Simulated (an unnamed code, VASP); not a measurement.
**Al34Ga20O81 (amorphous 37Ga2O3-63Al2O3 (mol %)): VASP beside the unnamed code**

Wanted: the spread between two codes on one cell, functional and k mesh. Of the first pair: The structure shown is the start of the unnamed-code relaxation below; VASP solves that cell, so the two are compared at the walk's first step.

Program: the unnamed code. Level of theory: plane waves, with VASP 6.6.1 beside it; PBE. Results are calculated unless marked as measured.

**1. Set-up**

The cell holds 135 atoms: 20 Ga, 34 Al and 81 O. Cell: a = 11.121 Å, b = 11.406 Å, c = 11.013 Å, α = 90.5°, β = 90.8°, γ = 91.3°. As first built, before any earlier steps moved the atoms or strained the cell (in the runner's words): 135 atoms (20 Fe, 34 Al, 81 O) placed at random at 3.55 g/cm^3, melted at 5000 K for 10 ps at fixed volume with the Morse and Coulomb pair potential with partial charges (Pedone, Malavasi, Menziani, Cormack and Segre, J. Phys. Chem. B 110, 11780 (2006)). Quenched from 5000 K to 300 K at 50 K/ps and fixed volume, held 10 ps at zero pressure, then minimised at fixed cell. Then Fe was replaced by Ga and the cell scaled by 1.006 (the potential has no terms for the new elements, so the cell is a start for a DFT relaxation).

**2. The unnamed code: relaxation, PBE**

The unnamed code runs on its PAW soft_1 files.

The two programs are compared at the cell with which this relaxation starts, whose forces are those of its first step.

Contents of input.yaml:

```yaml
crystal:
  lattice:
    - [11.1198, -0.12339, -0.07281]
    - [-0.12339, 11.40487, -0.05198]
    - [-0.07281, -0.05198, 11.01306]
  atoms:
    - { symbol: Ga, position: [0.68021, 0.83479, 0.45354] }
    - { symbol: Ga, position: [0.24809, 0.6375, 0.34681] }
    - { symbol: Ga, position: [0.31527, 0.20717, 0.38412] }
    - { symbol: Ga, position: [0.58083, 0.62081, 0.82268] }
    - { symbol: Ga, position: [0.09809, 0.40494, 0.69892] }
    - { symbol: Ga, position: [0.85645, 0.40468, 0.84763] }
    - { symbol: Ga, position: [0.2269, 0.77227, 0.12696] }
    - { symbol: Ga, position: [0.52546, 0.90638, 0.7697] }
    - { symbol: Ga, position: [0.75709, 0.52153, 0.3295] }
    - { symbol: Ga, position: [0.45425, 0.58634, 0.08491] }
    - { symbol: Ga, position: [0.14676, 0.46605, 0.16148] }
    - { symbol: Ga, position: [0.38379, 0.78069, 0.52649] }
    - { symbol: Ga, position: [0.38516, 0.5205, 0.64455] }
    - { symbol: Ga, position: [0.86305, 0.13241, 0.00267] }
    - { symbol: Ga, position: [0.43239, 0.88264, 0.01186] }
    - { symbol: Ga, position: [0.95927, 0.64895, 0.20592] }
    - { symbol: Ga, position: [0.87665, 0.70784, 0.74051] }
    - { symbol: Ga, position: [0.717, 0.93335, 0.95465] }
    - { symbol: Ga, position: [0.31967, 0.43165, 0.88811] }
    - { symbol: Ga, position: [0.32256, 0.20976, 0.13409] }
    - { symbol: Al, position: [0.9514, 0.82486, 0.00706] }
    - { symbol: Al, position: [0.14639, 0.88535, 0.47726] }
    - { symbol: Al, position: [0.84852, 0.38458, 0.13395] }
    - { symbol: Al, position: [0.07928, 0.58583, 0.91792] }
    - { symbol: Al, position: [0.3276, 0.72007, 0.84415] }
    - { symbol: Al, position: [0.43468, 0.29764, 0.59564] }
    - { symbol: Al, position: [0.17788, 0.99908, 0.01805] }
    - { symbol: Al, position: [0.73511, 0.01898, 0.6543] }
    - { symbol: Al, position: [0.01221, 0.94968, 0.23951] }
    - { symbol: Al, position: [0.67558, 0.60225, 0.55649] }
[... 99 atom lines left out ...]
    - { symbol: O, position: [0.95875, 0.66227, 0.99431] }
    - { symbol: O, position: [0.3054, 0.88084, 0.8668] }
    - { symbol: O, position: [0.80311, 0.36631, 0.28658] }
    - { symbol: O, position: [0.20045, 0.26844, 0.49056] }
    - { symbol: O, position: [0.90301, 0.62149, 0.36845] }
    - { symbol: O, position: [0.59203, 0.2902, 0.61014] }
kpoints:
  mp_grid: { grid: [1, 1, 1] }
hamiltonian:
  xc: pbe
  pseudopotentials: { kind: paw, paw: { folder: soft_1 } }
scf:
  occupations: { method: fixed }
output:
  forces: true
  eigenvalues: true
  stress: true
relax:
  f_tol: 0.05
  max_steps: 70
```

Run with:

```bash
$ dft run input.yaml --threads 4 --pin off --max-ram 8192MiB --backend cpu --events-out ev --progress --plain --runs-dir out
```

Numbers of over 12 decimals in the logs are rounded to 6 here.

Log:

```text
Warning: output.stress: scf.convergence.dr2_threshold = 1e-7 eV (the SCF's general default) is looser than the 1.08e-8 eV advised for a printed stress (1e-10 eV for each atom of the cell: 135, of which 108 are counted). What an SCF threshold leaves in a stress goes as its square root, and in the free energy as the threshold itself, and one threshold admits the most on a small cell: [figures from the program's tests c [...]
Engine: dft, aarch64-unknown-linux-gnu
Pseudopotentials: kind: paw
Pseudopotential: Ga, paw, valence charge 13, recommended cutoff 420 eV (normal), soft_1/Ga.paw
Pseudopotential: Al, paw, valence charge 3, recommended cutoff 420 eV (normal), soft_1/Al.paw
Pseudopotential: O, paw, valence charge 6, recommended cutoff 420 eV (normal), soft_1/O.paw
Functional definition: PBE
  parameter kappa = 0.804
  parameter beta = 0.066725
  exchange = pbe_x(kappa = kappa, mu = beta*pi^2/3)
  correlation = pbe_c(beta = beta)
Crystal: 135 atoms, lattice volume = 1396.416 Å³
Basis set: ecut = 420 eV, 27321 PW (Γ), exchange–correlation on 150×160×150 points (8 copies of the dense FFT grid, shifted against one another)
Bands: 559, of which v1, the nominal top of the filled ones, is band 424 counted from 1 (423 counted from 0)
Symmetry: 1 space group operations
Space group: P1 (ITA 1), of the structure as read, at distance tolerance 1.1e-4 Å
k-points: 1
Non-local potential: Ga, projectors of the file, l = 0: 2, l = 1: 2, l = 2: 3, l = 3: 1
Non-local potential: Al, projectors of the file, l = 0: 2, l = 1: 2, l = 2: 1
Non-local potential: O, projectors of the file, l = 0: 2, l = 1: 2, l = 2: 1
PAW form: soft (Blöchl's): semilocal exchange-correlation on the pseudo side does not see the compensation charge
PAW one-centre angular grid: Ga, 590 points (default); XC on 64 Gauss nodes
PAW one-centre angular grid: Al, 110 points (default); XC on 64 Gauss nodes
PAW one-centre angular grid: O, 110 points (default); XC on 64 Gauss nodes
Initial density: superposition of atomic densities (chi_scale 0.1, normalization cell, long waves 24 % of neutral atoms (reshape's long-wave potential 1.24 eV rms, cloud 1.88 Å wide))
Initial wavefunctions: pseudopotential atomic-orbital guess
Functional: x = pbe(κ = 0.804, μ = 0.219515), c = pbe(β = 0.066725)
SCF iter   1: F=—  HF=-140080.600030 eV  |F-HF|=—  |Δ(HF+E_count)|=         —  Δρ=1.29e-1  dr2=1.82e2  ethr=3.10e-3  ⟨swp⟩=4.0  Hψ=1761  notcnv=0  defer=131
preconditioner: auto → Resta (q_TF=auto, 2.511 Å⁻¹)  ε∞=3.5  [insulator: Δε(μ)=2.186 eV  Ē_g=18.427 eV  n_scr=374 (ndim 8)  ℏωp=28.9 eV  f_vac=0.002  ε∞_Penn≈3.5]
SCF iter   2: F=—  HF=-140030.210047 eV  |F-HF|=—  |Δ(HF+E_count)|=    5.04e1  Δρ=5.06e-2  dr2=2.50e1  ethr=3.10e-3  ⟨swp⟩=2.0  Hψ=1071  notcnv=0  defer=132
SCF iter   3: F=—  HF=-140022.252786 eV  |F-HF|=—  |Δ(HF+E_count)|=    7.96e0  Δρ=1.92e-2  dr2=4.93e0  ethr=2.95e-3  ⟨swp⟩=4.0  Hψ=779  notcnv=0  defer=132
SCF iter   4: F=—  HF=-140021.329462 eV  |F-HF|=—  |Δ(HF+E_count)|=   9.23e-1  Δρ=5.06e-3  dr2=2.32e-1  ethr=5.81e-4  ⟨swp⟩=2.0  Hψ=992  notcnv=0  defer=133
SCF iter   5: F=—  HF=-140021.510166 eV  |F-HF|=—  |Δ(HF+E_count)|=   1.81e-1  Δρ=4.04e-3  dr2=1.69e-1  ethr=2.73e-5  ⟨swp⟩=3.0  Hψ=857  notcnv=0  defer=133
SCF iter   6: F=—  HF=-140021.481847 eV  |F-HF|=—  |Δ(HF+E_count)|=   2.83e-2  Δρ=5.43e-4  dr2=4.24e-3  ethr=1.99e-5  ⟨swp⟩=2.0  Hψ=848  notcnv=0  defer=133
SCF iter   7: F=—  HF=-140021.484359 eV  |F-HF|=—  |Δ(HF+E_count)|=   2.51e-3  Δρ=4.24e-4  dr2=2.08e-3  ethr=5.00e-7  ⟨swp⟩=2.0  Hψ=973  notcnv=0  defer=133
SCF iter   8: F=—  HF=-140021.484742 eV  |F-HF|=—  |Δ(HF+E_count)|=   3.83e-4  Δρ=1.24e-4  dr2=2.25e-4  ethr=2.45e-7  ⟨swp⟩=2.0  Hψ=836  notcnv=0  defer=133
SCF iter   9: F=—  HF=-140021.484894 eV  |F-HF|=—  |Δ(HF+E_count)|=   1.53e-4  Δρ=6.70e-5  dr2=5.26e-5  ethr=2.66e-8  ⟨swp⟩=2.0  Hψ=836  notcnv=0  defer=133
[...]
- { symbol: Al, position: [0.025684, 0.945529, 0.226954] }
    - { symbol: Al, position: [0.664874, 0.598332, 0.550511] }
    - { symbol: Al, position: [0.492310, 0.658077, 0.314231] }
    - { symbol: Al, position: [0.927898, 0.984066, 0.462279] }
    - { symbol: Al, position: [0.612137, 0.240689, 0.206990] }
    - { symbol: Al, position: [0.646971, 0.212687, 0.479689] }
    - { symbol: Al, position: [0.859387, 0.200297, 0.310450] }
    - { symbol: Al, position: [0.159421, 0.688230, 0.658050] }
    - { symbol: Al, position: [0.097565, 0.363402, 0.413741] }
    - { symbol: Al, position: [0.777951, 0.616991, 0.995057] }
    - { symbol: Al, position: [0.899259, 0.201619, 0.732153] }
    - { symbol: Al, position: [0.541639, 0.122166, 0.973778] }
    - { symbol: Al, position: [0.931466, 0.700564, 0.493057] }
    - { symbol: Al, position: [0.467458, 0.413797, 0.335382] }
    - { symbol: Al, position: [0.141897, 0.153842, 0.584119] }
    - { symbol: Al, position: [0.278046, 0.943327, 0.716374] }
    - { symbol: Al, position: [0.327812, 0.944472, 0.301573] }
    - { symbol: Al, position: [0.585218, 0.387445, 0.969289] }
    - { symbol: Al, position: [0.626324, 0.990354, 0.266642] }
    - { symbol: Al, position: [0.064556, 0.197418, 0.180214] }
    - { symbol: Al, position: [0.194284, 0.173175, 0.844161] }
    - { symbol: Al, position: [0.471632, 0.011299, 0.522773] }
    - { symbol: Al, position: [0.020248, 0.951433, 0.763962] }
    - { symbol: Al, position: [0.703041, 0.776819, 0.170970] }
    - { symbol: Al, position: [0.636793, 0.269822, 0.758825] }
    - { symbol: Al, position: [0.852533, 0.375452, 0.531313] }
    - { symbol: O, position: [0.906586, 0.227529, 0.132624] }
    - { symbol: O, position: [0.0009971, 0.488985, 0.811734] }
    - { symbol: O, position: [0.619081, 0.679794, 0.421184] }
    - { symbol: O, position: [0.744610, 0.480480, 0.494120] }
    - { symbol: O, position: [0.841479, 0.345364, 0.685491] }
    - { symbol: O, position: [0.086938, 0.055087, 0.125823] }
    - { symbol: O, position: [0.308476, 0.936289, 0.486871] }
    - { symbol: O, position: [0.318131, 0.768994, 0.679508] }
    - { symbol: O, position: [0.408613, 0.160948, 0.514926] }
    - { symbol: O, position: [0.093201, 0.046827, 0.874374] }
    - { symbol: O, position: [0.428203, 0.419606, 0.011592] }
    - { symbol: O, position: [0.366848, 0.315711, 0.258024] }
    - { symbol: O, position: [0.373281, 0.776633, 0.328189] }
    - { symbol: O, position: [0.573690, 0.285822, 0.356430] }
    - { symbol: O, position: [0.940309, 0.831687, 0.829922] }
    - { symbol: O, position: [0.176415, 0.723477, 0.488971] }
    - { symbol: O, position: [0.077083, 0.039076, 0.498661] }
    - { symbol: O, position: [0.128160, 0.885352, 0.662407] }
    - { symbol: O, position: [0.829059, 0.467881, 0.998153] }
    - { symbol: O, position: [0.757956, 0.781117, 0.011189] }
    - { symbol: O, position: [0.533767, 0.855983, 0.552658] }
    - { symbol: O, position: [0.383461, 0.577698, 0.820409] }
    - { symbol: O, position: [0.921703, 0.042454, 0.312504] }
    - { symbol: O, position: [0.601823, 0.561496, 0.984313] }
[...]
- { symbol: O, position: [0.284372, 0.127575, 0.977233] }
    - { symbol: O, position: [0.707545, 0.128214, 0.266123] }
    - { symbol: O, position: [0.958144, 0.661883, 0.999054] }
    - { symbol: O, position: [0.284837, 0.895523, 0.873090] }
    - { symbol: O, position: [0.807806, 0.368115, 0.283192] }
    - { symbol: O, position: [0.199932, 0.265640, 0.487404] }
    - { symbol: O, position: [0.901701, 0.615419, 0.363607] }
    - { symbol: O, position: [0.592881, 0.292962, 0.608150] }
```

It took 12 min on 4 threads of Arm Neoverse V1, shared host; peak memory 2.3 GiB.

**3. VASP: single point, PBE, start cell, pair 1**

The same cell, functional and mesh now go to VASP, with its own data sets.

Lines of VASP's logs that name or quote its potential files are left out.

Contents of INCAR:

```
SYSTEM = Al34Ga20O81
PREC = Accurate
ENCUT = 520
EDIFF = 1E-06
NELM = 120
ISMEAR = 0
SIGMA = 0.01
LREAL = Auto
ALGO = Normal
GGA = PE
NBANDS = 518
LORBIT = 11
LWAVE = .FALSE.
LCHARG = .FALSE.
ISIF = 2
LASPH = .TRUE.
GGA_COMPAT = .FALSE.
EFERMI = MIDGAP
```

Contents of POSCAR:

```
Al34Ga20O81
1.0
   11.1198000000     -0.1233900000     -0.0728100000
   -0.1233900000     11.4048700000     -0.0519800000
   -0.0728100000     -0.0519800000     11.0130600000
Ga Al O
20 34 81
Direct
    0.6802125100      0.8347930508      0.4535359669
    0.2480901164      0.6375030002      0.3468065049
    0.3152692153      0.2071718103      0.3841188137
    0.5808288847      0.6208077383      0.8226832268
    0.0980912147      0.4049439880      0.6989239149
    0.8564497128      0.4046812551      0.8476293996
    0.2268956443      0.7722662551      0.1269640474
    0.5254573111      0.9063799305      0.7697018064
    0.7570857631      0.5215267127      0.3295026426
    0.4542466007      0.5863427873      0.0849129845
    0.1467619035      0.4660467664      0.1614819900
    0.3837894841      0.7806860171      0.5264861693
    0.3851556964      0.5204994197      0.6445528079
    0.8630490393      0.1324110214      0.0026714942
    0.4323883983      0.8826377774      0.0118642513
    0.9592678387      0.6489480043      0.2059170302
    0.8766486448      0.7078433671      0.7405137615
    0.7169979388      0.9333462892      0.9546502026
    0.3196662310      0.4316496014      0.8881103022
    0.3225638539      0.2097587590      0.1340943511
    0.9514014561      0.8248634473      0.0070596130
    0.1463868241      0.8853472751      0.4772587070
    0.8485229762      0.3845779775      0.1339474516
    0.0792837302      0.5858283677      0.9179214503
    0.3275968997      0.7200696835      0.8441506314
    0.4346835224      0.2976357445      0.5956401230
    0.1778800688      0.9990808182      0.0180498126
    0.7351104123      0.0189757201      0.6542967846
    0.0122142147      0.9496782441      0.2395114157
    0.6755813902      0.6022503114      0.5564932954
[... 99 atom lines left out ...]
    0.9587504488      0.6622683660      0.9943132363
    0.3054010222      0.8808377215      0.8668001621
    0.8031137753      0.3663077793      0.2865793333
    0.2004478913      0.2684408052      0.4905583157
    0.9030119270      0.6214866659      0.3684492026
    0.5920278824      0.2901975481      0.6101383284
```

Contents of KPOINTS:

```
Automatic mesh
0
Gamma
1 1 1
0 0 0
```

PAW data sets: Ga_d, Al and O (PBE family, release 64).

Run with:

```bash
$ export OMP_NUM_THREADS=3
$ mpirun -np 1 vasp_gam
```

Log:

```text
[banner, memory and clock lines left out]
running    1 mpi-ranks, on    1 nodes
[...]
Offloading initialized ...    1 GPUs detected
[...]
LDA part: xc-table for (Slater+PW92), standard interpolation
 POSCAR, INCAR and KPOINTS ok, starting setup
[...]
entering main loop
       N       E                     dE             d eps       ncg     rms          rms(c)
DAV:   1     0.221560825500E+05    0.22156E+05   -0.31902E+05  1060   0.262E+03
DAV:   2     0.506433227668E+04   -0.17092E+05   -0.16067E+05  1044   0.814E+02
DAV:   3    -0.347682233181E+03   -0.54120E+04   -0.50200E+04  1452   0.344E+02
DAV:   4    -0.101894840868E+04   -0.67127E+03   -0.66127E+03  1488   0.132E+02
[...]
DAV:  17    -0.912673984650E+03   -0.18748E-04   -0.21583E-04  1208   0.461E-02    0.811E-03
DAV:  18    -0.912673985328E+03   -0.67861E-06   -0.27952E-05  1208   0.300E-02    0.488E-03
DAV:  19    -0.912673985307E+03    0.21460E-07   -0.77158E-06   992   0.159E-02
   1 F= -.91267399E+03 E0= -.91267399E+03  d E =0.000000E+00
```

Hardware: 1 × NVIDIA H100 80GB HBM3 (shared with other runs) with 1 MPI rank × 3 threads of AMD EPYC 7R13 (Zen 3), shared host.

Parts of OUTCAR (step 3):

```text
  Total       52.9745164     54.5871487     54.8428174      2.5626641      0.4559078     -0.7179359
  in kB       60.7803002     62.6305536     62.9238950      2.9402721      0.5230857     -0.8237236
  external PRESSURE =      62.1115830 kB  Pullay stress =       0.0000000 kB

 POSITION                                       TOTAL-FORCE (eV/Angst)
 -----------------------------------------------------------------------------------
      7.42780      9.41320      4.90190         0.140150     -0.002227      0.063097
      2.65480      7.22200      3.76820        -0.039566     -0.124896      0.024840
      3.45220      2.30390      4.19660        -0.030991      0.022829      0.085010
[...]
9.13530      5.14790     10.92040         0.011519      0.043514      0.067321
      8.32040      8.80560      0.05610         0.060671     -0.069111     -0.168590
      5.81740      9.68190      5.77380         0.076212     -0.051657      0.152770
      4.22000      6.42380      9.04110         0.075518      0.043763      0.065994
     10.18050      0.38270      3.58060        -0.090858      0.046870     -0.106771
      6.60780      6.29990     10.74550         0.085030      0.022879      0.223115
      7.67080      9.83480      3.10900         0.223709      0.004636     -0.012873
      6.08200      6.56800      7.17350        -0.141097     -0.056255     -0.090347
      8.59890     10.58580      5.70240         0.038956     -0.052281     -0.054185
     -0.08490      7.53770      6.99420         0.114122     -0.182941      0.095684
[...]
-----------------------------------------------------------------------------------
    total drift:                               -0.004372     -0.015790      0.005647

  FREE ENERGIE OF THE ION-ELECTRON SYSTEM (eV)
  ---------------------------------------------------
  free  energy   TOTEN  =      -912.6739853070 eV

  energy  without entropy=     -912.6739853070  energy(sigma->0) =     -912.67398531

[... 3 further parts left out ...]
[key lines of the parts left out:]
E-fermi :   5.9690
```

The run ends at a pressure of 6.21 GPa, with forces up to 0.39 eV/Å.

**4. Comparison**

Known differences besides the potentials themselves: fixed occupations in the unnamed code, narrow Gaussian smearing in VASP; the cutoff is 420 eV in the unnamed code and 520 eV in VASP (PREC = Accurate, projectors in real space). Total energies have different zeros and are not compared.

Forces on 8 of the 135 atoms, those with the largest forces and the largest differences (eV/Å; atoms numbered as in POSCAR):

| atom | unnamed code x, y, z | VASP x, y, z |
| --- | --- | --- |
| Ga13 | 0.036, 0.210, -0.161 | 0.044, 0.261, -0.213 |
| O67 | 0.241, -0.046, 0.135 | 0.294, -0.024, 0.173 |
| O83 | -0.179, -0.175, -0.099 | -0.197, -0.238, -0.093 |
| O102 | -0.042, -0.116, 0.312 | -0.041, -0.171, 0.347 |
| O107 | -0.021, 0.295, -0.079 | -0.059, 0.306, -0.073 |
| O109 | -0.260, -0.144, -0.004 | -0.286, -0.173, 0.030 |
| O112 | 0.204, -0.044, 0.035 | 0.263, -0.073, 0.044 |
| O132 | -0.041, -0.120, 0.258 | -0.037, -0.173, 0.268 |

The forces differ by 19 meV/Å r.m.s., which is 17.6 % of the r.m.s. force of 0.105 eV/Å (both taken over all components).

**5. The unnamed code: relaxation, PBE**

This run makes the geometry at which the two programs are then compared.

The structure compared here is the end of the unnamed-code relaxation.

This is the run of step 2 again, met here at its other cell.

(Part 1 of 2 ends here.)

[Lines on the potential files, build, host, timing and source positions are cut from VASP's logs without a mark.]

[Logs are printed without paths, hosts, clocks, repeated set-up lines and the standing remarks that a program may print on its own settings, such as how far it seeks lower states.]

[Hosts, paths, dates, database ids (printed as entryN), source tags and the programs' standing remarks are cut or masked in the printed files.]

[VASP runs that did not converge can be left out without a line of their own.]
